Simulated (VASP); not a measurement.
# ZrAsRu (P-62m) in VASP: a series of runs, part 2 of 2

VASP 6.6.1. The steps go on from the part before.

## 4. Relaxation of shape and atoms at fixed volume, PBEsol (17.67 Å³/atom)

This run uses another cell than the first one, of 17.67 Å³/atom.

Contents of INCAR:

```
PREC = Accurate ; ENCUT = 600
EDIFF = 1E-7 ; ISMEAR = 0
SIGMA = 0.1 ; LREAL = F
LASPH = T ; NELM = 80
ALGO = Fast ; ISIF = 4
LWAVE = F ; LCHARG = F
GGA = PS ; IBRION = 2
NSW = 50 ; EDIFFG = -0.01
```

Contents of KPOINTS:

```
regular mesh
0
Gamma
  6 6 10
```

Contents of POSCAR:

```
ZrAsRu
1.0
    6.7591744958      0.0000000000      0.0000000000
   -3.3795872479      5.8536168220      0.0000000000
    0.0000000000      0.0000000000      4.0201748802
Zr As Ru
3 3 3
Direct
    0.4171304477      0.4171304477      0.5000000000
    0.5828695523      0.0000000000      0.5000000000
    0.0000000000      0.5828695523      0.5000000000
    0.0000000000      0.0000000000      0.5000000000
    0.6666666667      0.3333333333      0.0000000000
    0.3333333333      0.6666666667      0.0000000000
    0.0000000000      0.2426827591      0.0000000000
    0.2426827591      0.0000000000      0.0000000000
    0.7573172409      0.7573172409      0.0000000000
```

Potentials or basis: VASP PAW PBE potentials, release 64 (Zr_sv, As, Ru_pv).

Started as:

```console
cat potpaw_PBE.64/Zr_sv/POTCAR potpaw_PBE.64/As/POTCAR potpaw_PBE.64/Ru_pv/POTCAR > POTCAR
mpirun -np 1 vasp_std > vasp.out
```

OUTCAR:

```text
PREC = Accurate
   ENCUT = 600
   EDIFF = 1E-7
   ISMEAR = 0
   LREAL = F
   LASPH = T
   NELM = 80
   ISIF = 4
   GGA = PS
   IBRION = 2
   NSW = 50
   EDIFFG = -0.01

 ion  position               nearest neighbor table
   1  0.417  0.417  0.500-   4 2.82   5 2.86   5 2.86   6 2.86   6 2.86   9 3.05   9 3.05   7 3.17
                             7 3.17   8 3.17   8 3.17   3 3.52   3 3.52   2 3.52   2 3.52
   2  0.583  0.000  0.500-   4 2.82   5 2.86   5 2.86   6 2.86   6 2.86   8 3.05   8 3.05   9 3.17
                             7 3.17   7 3.17   9 3.17   1 3.52   3 3.52   1 3.52   3 3.52
   3  0.000  0.583  0.500-   4 2.82   6 2.86   6 2.86   5 2.86   5 2.86   7 3.05   7 3.05   9 3.17
                             9 3.17   8 3.17   8 3.17   1 3.52   1 3.52   2 3.52   2 3.52
   4  0.000  0.000  0.500-   8 2.59   8 2.59   9 2.59   7 2.59   7 2.59   9 2.59   2 2.82   1 2.82
                             3 2.82
   5  0.667  0.333  0.000-   7 2.61   8 2.61   9 2.61   2 2.86   2 2.86   3 2.86   3 2.86   1 2.86
                             1 2.86
   6  0.333  0.667  0.000-   8 2.61   7 2.61   9 2.61   3 2.86   3 2.86   2 2.86   2 2.86   1 2.86
                             1 2.86
   7  0.000  0.243  0.000-   4 2.59   4 2.59   5 2.61   6 2.61   8 2.84   9 2.84   3 3.05   3 3.05
                             1 3.17   1 3.17   2 3.17   2 3.17
   8  0.243  0.000  0.000-   4 2.59   4 2.59   6 2.61   5 2.61   9 2.84   7 2.84   2 3.05   2 3.05
                             1 3.17   3 3.17   3 3.17   1 3.17
   9  0.757  0.757  0.000-   4 2.59   4 2.59   6 2.61   5 2.61   8 2.84   7 2.84   1 3.05   1 3.05
                             3 3.17   3 3.17   2 3.17   2 3.17

  LATTYP: Found a hexagonal cell.
[... 209 lines left out ...]
  in kB     -156.1965343   -156.1965343   -154.6201979     -0.0000000      0.0000000     -0.0000000
  external PRESSURE =    -155.6710889 kB  Pullay stress =       0.0000000 kB
[... 116 lines left out ...]
--------------------------------------- Ionic step        4  -------------------------------------------

 number of electron      93.0000006 magnetization

 Free energy of the ion-electron system (eV)
  ---------------------------------------------------
  ext. energy  EPLUGINS =         0.00000000
  ---------------------------------------------------
  free energy    TOTEN  =       -80.54808652 eV

  energy without entropy =      -80.50636940  energy(sigma->0) =      -80.52722796

 E-fermi :   9.7064     XC(G=0): -12.0989

 val. band max:        9.7053373921   @ k =   0.0000   0.0000   0.0000
 cond. band min:       9.7282391374   @ k =   0.3333   0.3333   0.2000
 fundamental gap:      0.0229017454
 Fermi energy:         9.7064334217

 k-point     1 :       0.0000    0.0000    0.0000
  band No.  band energies     occupation
      1     -39.5884      2.00000
      2     -39.5655      2.00000
      3     -39.5655      2.00000
      4     -32.9597      2.00000
      5     -32.7909      2.00000
      6     -32.7909      2.00000
[... 1381 lines left out ...]
     54      11.5314      0.00000
     55      12.0688      0.00000

 [... further k-points ...]

------------------------ aborting loop because EDIFF is reached ----------------------------------------

  FORCE on cell =-STRESS in cart. coord.  units (eV):
  Direction    XX          YY          ZZ          XY          YZ          ZX
  --------------------------------------------------------------------------------------
  -------------------------------------------------------------------------------------
  Total      -15.4142522    -15.4142522    -15.4500489      0.0000000     -0.0000000     -0.0000000
  in kB     -155.2637773   -155.2637773   -155.6243483      0.0000000     -0.0000000     -0.0000000
  external PRESSURE =    -155.3839676 kB  Pullay stress =       0.0000000 kB
[... 24 lines left out ...]
  FREE ENERGIE OF THE ION-ELECTRON SYSTEM (eV)
  ---------------------------------------------------
  free  energy   TOTEN  =       -80.5480865164 eV

  energy  without entropy=      -80.5063694026  energy(sigma->0) =      -80.52722796

 reached required accuracy - stopping structural energy minimisation
```

Wall time 38 min (1 thread of Oxide Virtual Turin-like, shared host); peak memory 0.54 GiB.

What came out:

```yaml
Free_energy: -80.5481 eV
Energy_gained_by_relaxing: 0.1 meV/atom
Ionic_steps: 4
Pressure_after_relaxing: -15.5 GPa
Largest_force_after_relaxing: 0.009 eV/Å
Band_gap_on_the_k_mesh: zero (an odd number of electrons rules out a gap without spin polarisation)
```

Forces on the atoms (eV/Å):
```
Zr  -0.004 -0.008  0.000
Zr   0.009  0.000  0.000
Zr  -0.004  0.008  0.000
As   0.000  0.000  0.000
As   0.000  0.000  0.000
As   0.000  0.000  0.000
Ru  -0.001  0.001  0.000
Ru   0.001  0.000  0.000
Ru  -0.001 -0.001  0.000
```

Step by step:
| step | energy change (eV) | largest force (eV/Å) | pressure (GPa) | volume (Å³) |
| --- | --- | --- | --- | --- |
| 1 | 0.0000 | 0.0642 | -15.57 | 159.06 |
| 2 | -0.0005 | 0.0176 | -15.55 | 159.06 |
| 3 | -0.0006 | 0.0120 | -15.54 | 159.06 |
| 4 | -0.0006 | 0.0089 | -15.54 | 159.06 |

Final structure:
```
CELL_PARAMETERS angstrom
6.75731 0.00000 0.00000
-3.37866 5.85200 0.00000
0.00000 0.00000 4.02239
ATOMIC_POSITIONS crystal
Zr 0.41677 0.41677 0.50000
Zr 0.58323 0.00000 0.50000
Zr 0.00000 0.58323 0.50000
As 0.00000 0.00000 0.50000
As 0.66667 0.33333 0.00000
As 0.33333 0.66667 0.00000
Ru 0.00000 0.24203 0.00000
Ru 0.24203 0.00000 0.00000
Ru 0.75797 0.75797 0.00000
```

Caveat: the PAW data sets were made with another functional, which shifts forces and pressure a little.

## 5. Summary

| cell | gap on the mesh (eV) | pressure (GPa) | largest force (eV/Å) |
| --- | --- | --- | --- |
| relaxed from a = 6.283, b = 6.283, c = 3.722 Å, angles 90.0, 90.0, 120.0°, 9 atoms, atomic positions A | none | 36.1 | 0.01 |
| relaxed from a = 6.351, b = 6.351, c = 3.767 Å, angles 90.0, 90.0, 120.0°, 9 atoms, atomic positions B | none | 24.8 | 0.01 |
| relaxed from a = 6.759, b = 6.759, c = 4.020 Å, angles 90.0, 90.0, 120.0°, 9 atoms, atomic positions C | none | -15.5 | 0.01 |

Alike in all rows: task relaxation of shape and atoms at fixed volume; level PBEsol; potentials or basis VASP PAW PBE potentials, release 64 (Zr_sv, As, Ru_pv); no spin polarisation; k mesh 6 × 6 × 10; cutoff (eV) 600; smearing gaussian 0.1 eV.

Caveats: the PAW data sets were made with another functional, which shifts forces and pressure a little.

Absolute energies hang on the potentials; compare differences alone.

The gap in the log of VASP goes by the Fermi energy; the results here count the filled bands.